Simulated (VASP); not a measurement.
# TiOs (Pm-3m) in VASP: single point with PBEsol

Aim: the single point of TiOs with PBEsol.

All numbers are computed with VASP 6.6.1; they aren't measurements. Logs are shortened: lines on timing, memory, paths and dates and some standing lists are left out, and cuts for length are marked.

**1. The cell of the first run**

The structure is cubic, space group Pm-3m (No. 221). Conventional cell: a = 3.080 Å, b = 3.080 Å, c = 3.080 Å, α = 90.00°, β = 90.00°, γ = 90.00°. Within 3.5 Å of Ti (site symmetry m-3m) lie 8 Os at 2.67 Å and 6 Ti at 3.08 Å. Os (site symmetry m-3m) has 8 Ti at 2.67 Å and 6 Os at 3.08 Å within 3.5 Å.

**2. Single point, PBEsol**

File INCAR:

```
PREC     = Accurate       # precision mode
ENCUT    = 600            # plane-wave cutoff, eV
EDIFF    = 1E-6           # SCF threshold, eV
ISMEAR   = -1             # smearing method
SIGMA    = 0.1            # smearing width, eV
LREAL    = F              # projectors in reciprocal space
LASPH    = T              # aspherical terms in the spheres
NELM     = 120            # most SCF steps
ALGO     = Normal         # electronic algorithm
ISIF     = 2              # what is computed and relaxed
LWAVE    = F              # write WAVECAR
LCHARG   = T              # write CHGCAR
GGA      = PS             # functional
LELF     = T              # ELF
LVHAR    = T            
NBANDS   = 17             # bands
GGA_COMPAT= F
```

File KPOINTS:

```
Automatic mesh
0
Gamma
  13 13 13
```

File POSCAR:

```
TiOs
1.0
    3.0800000000      0.0000000000      0.0000000000
    0.0000000000      3.0800000000      0.0000000000
    0.0000000000      0.0000000000      3.0800000000
Ti Os
1 1
Direct
    0.5000000000      0.5000000000      0.5000000000
    0.0000000000      0.0000000000      0.0000000000
```

Potentials or basis: VASP PAW PBE potentials, release 64 (Ti_sv, Os).

Run with:

```sh
cat potpaw_PBE.64/Ti_sv/POTCAR potpaw_PBE.64/Os/POTCAR > POTCAR
mpirun -np 1 vasp_std > vasp.out
```

OUTCAR:

```text
PREC = Accurate
   ENCUT = 600
   EDIFF = 1E-6
   ISMEAR = -1
   LREAL = F
   LASPH = T
   NELM = 120
   ISIF = 2
   GGA = PS

 ion  position               nearest neighbor table
   1  0.500  0.500  0.500-   2 2.67   2 2.67   2 2.67   2 2.67   2 2.67   2 2.67   2 2.67   2 2.67

   2  0.000  0.000  0.000-   1 2.67   1 2.67   1 2.67   1 2.67   1 2.67   1 2.67   1 2.67   1 2.67

  LATTYP: Found a simple cubic cell.
 ALAT       =     3.0800000000

  Lattice vectors:

 A1 = (   3.0800000000,   0.0000000000,   0.0000000000)
 A2 = (   0.0000000000,   3.0800000000,   0.0000000000)
 A3 = (   0.0000000000,   0.0000000000,   3.0800000000)

Analysis of symmetry for initial positions (statically):
=====================================================================
 Subroutine PRICEL returns:
 Original cell was already a primitive cell.

 Routine SETGRP: Setting up the symmetry group for a
 simple cubic supercell.

 Subroutine GETGRP returns: Found 48 space group operations
 (whereof 48 operations were pure point group operations)
 out of a pool of 48 trial point group operations.

The static configuration has the point symmetry O_h .

Analysis of symmetry for dynamics (positions and initial velocities):
=====================================================================
 Subroutine PRICEL returns:
 Original cell was already a primitive cell.

 Routine SETGRP: Setting up the symmetry group for a
 simple cubic supercell.

 Subroutine GETGRP returns: Found 48 space group operations
 (whereof 48 operations were pure point group operations)
 out of a pool of 48 trial point group operations.

The dynamic configuration has the point symmetry O_h .

 Subroutine INISYM returns: Found 48 space group operations
 (whereof 48 operations are pure point group operations),
 and found     1 'primitive' translations

----------------------------------------------------------------------------------------

                                     Primitive cell

  volume of cell :      29.2181

  direct lattice vectors                    reciprocal lattice vectors
     3.080000000  0.000000000  0.000000000     0.324675325  0.000000000  0.000000000
     0.000000000  3.080000000  0.000000000     0.000000000  0.324675325  0.000000000
     0.000000000  0.000000000  3.080000000     0.000000000  0.000000000  0.324675325

  length of vectors
     3.080000000  3.080000000  3.080000000     0.324675325  0.324675325  0.324675325

  position of ions in fractional coordinates (direct lattice)
     0.500000000  0.500000000  0.500000000
[... 77 lines left out ...]
   NELM   =    120;   NELMIN=  2; NELMDL= -5     # of ELM steps
   EDIFF  = 0.1E-05   stopping-criterion for ELM
   LREAL  =      F    real-space projection
   EDIFFG = 0.1E-04   stopping-criterion for IOM
   NSW    =      0    number of steps for IOM
   IBRION =     -1    ionic relax: 0-MD 1-quasi-New 2-CG
   NFREE  =      0    steps in history (QN), initial steepest desc. (CG)
   ISIF   =      2    stress and relaxation
   ISYM   =      2    0-nonsym 1-usesym 2-fastsym
   POTIM  = 0.5000    time-step for ionic-motion
   TEBEG  =    0.0;   TEEND  =   0.0 temperature during run
   PSTRESS=    0.0 pullay stress
   NELECT =      20.0000    total number of electrons
   NUPDOWN=      -1.0000    fix difference up-down
   EMIN   =  10.00;   EMAX   =-10.00  energy-range for DOS
   EFERMI =   0.00;   METHOD = LEGACY
   ISMEAR =    -1;   SIGMA  =   0.10  broadening in eV -4-tet -1-fermi 0-gaus
   EFERMI_NEDOS =   21; number of points for ismear=-14 and -15
   IALGO  =     38    algorithm
   IMIX   =      4    mixing-type and parameters
     AMIX     =   0.40;   BMIX     =  1.00
     AMIX_MAG =   1.60;   BMIX_MAG =  1.00
  volume/ion in A,a.u.               =      14.61        98.59
  Fermi-wavevector in a.u.,A,eV,Ry     =   1.442782  2.726463 28.322167  2.081621
  Thomas-Fermi vector in A             =   2.561264
   LORBIT       =      0    0 simple, 1 ext, 2 COOP (PROOUT), +10 PAW based schemes
   GGA     = PS    functional components
   LHFCALC =     F    Hartree Fock is set to
   AEXX    =    0.0000 exact exchange contribution
   IVDW    =     0    specifies the selected vdW correction
   LEPSILON=     F    determine dielectric tensor
   LRPA    =     F    only Hartree local field effects (RPA)
 non-spin polarized calculation
  energy-cutoff  :      600.00
  volume of cell :       29.22
 maximum number of plane-waves:       991
 NGX is ok and might be reduce to    28
   NGX = 13   NGY = 13   NGZ = 13

 number of electron      19.9999996 magnetization

 Free energy of the ion-electron system (eV)
  ---------------------------------------------------
  ext. energy  EPLUGINS =         0.00000000
  ---------------------------------------------------
  free energy    TOTEN  =       -22.02280523 eV

  energy without entropy =      -22.00874232  energy(sigma->0) =      -22.01577377

 E-fermi :   9.2923     XC(G=0): -13.2251

 val. band max:        9.1545317524   @ k =   0.4615   0.3846   0.0769
 cond. band min:       9.2954491948   @ k =   0.4615   0.3846   0.0000
 fundamental gap:      0.1409174423
 Fermi energy:         9.2922842466

 k-point     1 :       0.0000    0.0000    0.0000
  band No.  band energies     occupation
      1     -47.5028      2.00000
      2     -23.7446      2.00000
      3     -23.7446      2.00000
      4     -23.7446      2.00000
      5       0.7123      2.00000
      6       3.9755      2.00000
[... 457 lines left out ...]
      4     -23.7236      2.00000
      5       3.6958      2.00000
      6       4.6229      2.00000
[... 9 lines left out ...]
     16      13.9749      0.00000
     17      18.8774      0.00000

 [... further k-points ...]

------------------------ aborting loop because EDIFF is reached ----------------------------------------

  FORCE on cell =-STRESS in cart. coord.  units (eV):
  Direction    XX          YY          ZZ          XY          YZ          ZX
  --------------------------------------------------------------------------------------
  -------------------------------------------------------------------------------------
  Total       -0.8601386     -0.8601386     -0.8601386     -0.0000000      0.0000000      0.0000000
  in kB      -47.1657617    -47.1657617    -47.1657617     -0.0000000      0.0000000      0.0000000
  external PRESSURE =     -47.1657617 kB  Pullay stress =       0.0000000 kB

 VOLUME and BASIS-vectors are now :
 -----------------------------------------------------------------------------
  energy-cutoff  :      600.00
  volume of cell :       29.22
      direct lattice vectors                 reciprocal lattice vectors
     3.080000000  0.000000000  0.000000000     0.324675325  0.000000000  0.000000000
     0.000000000  3.080000000  0.000000000     0.000000000  0.324675325  0.000000000
     0.000000000  0.000000000  3.080000000     0.000000000  0.000000000  0.324675325

 POSITION                                       TOTAL-FORCE (eV/Angst)
 -----------------------------------------------------------------------------------
      1.54000      1.54000      1.54000         0.000000      0.000000      0.000000
      0.00000      0.00000      0.00000         0.000000      0.000000      0.000000
 -----------------------------------------------------------------------------------
    total drift:                                0.000000      0.000000      0.000000

  FREE ENERGIE OF THE ION-ELECTRON SYSTEM (eV)
  ---------------------------------------------------
  free  energy   TOTEN  =       -22.0228052316 eV

  energy  without entropy=      -22.0087423161  energy(sigma->0) =      -22.01577377
```

OSZICAR:

```text
N       E                     dE             d eps       ncg     rms          rms(c)
DAV:   1     0.191716201089E+03    0.19172E+03   -0.11253E+04  2888   0.149E+03
DAV:   2    -0.692710480865E+01   -0.19864E+03   -0.19067E+03  2972   0.412E+02
DAV:   3    -0.235527342798E+02   -0.16626E+02   -0.16286E+02  4398   0.108E+02
DAV:   4    -0.242525524567E+02   -0.69982E+00   -0.69653E+00  3504   0.177E+01
DAV:   5    -0.242742516025E+02   -0.21699E-01   -0.21692E-01  3721   0.275E+00    0.161E+01
DAV:   6    -0.227704998644E+02    0.15038E+01   -0.94203E+00  2995   0.325E+01    0.104E+01
DAV:   7    -0.222541187176E+02    0.51638E+00   -0.55230E+00  4095   0.183E+01    0.433E+00
DAV:   8    -0.220231183996E+02    0.23100E+00   -0.11420E+00  3090   0.105E+01    0.134E+00
DAV:   9    -0.220220886982E+02    0.10297E-02   -0.82717E-02  3340   0.366E+00    0.407E-01
DAV:  10    -0.220226962201E+02   -0.60752E-03   -0.56027E-03  4159   0.688E-01    0.174E-01
DAV:  11    -0.220228188818E+02   -0.12266E-03   -0.57152E-04  3133   0.217E-01    0.380E-02
DAV:  12    -0.220228044910E+02    0.14391E-04   -0.63031E-05  3599   0.770E-02    0.144E-02
DAV:  13    -0.220228052316E+02   -0.74060E-06   -0.82442E-06  3010   0.282E-02
   1 F= -.22022805E+02 E0= -.22015774E+02  d E =-.140629E-01
```

Wall time 51 s (1 thread of Intel Xeon (Emerald Rapids), shared host); peak memory 0.2 GiB.

What came out:

* Free energy: -22.0228 eV
* Pressure: -4.7 GPa
* Band gap on the k mesh: zero (bands 10 and 11 overlap by 0.96 eV)

Caveat: the cell stands under tension; the PAW data sets were made with another functional, which shifts forces and pressure a little; spin-orbit coupling is left out, which moves the levels of the heavy elements.

The gap in the log of VASP goes by the Fermi energy; the results here count the filled bands.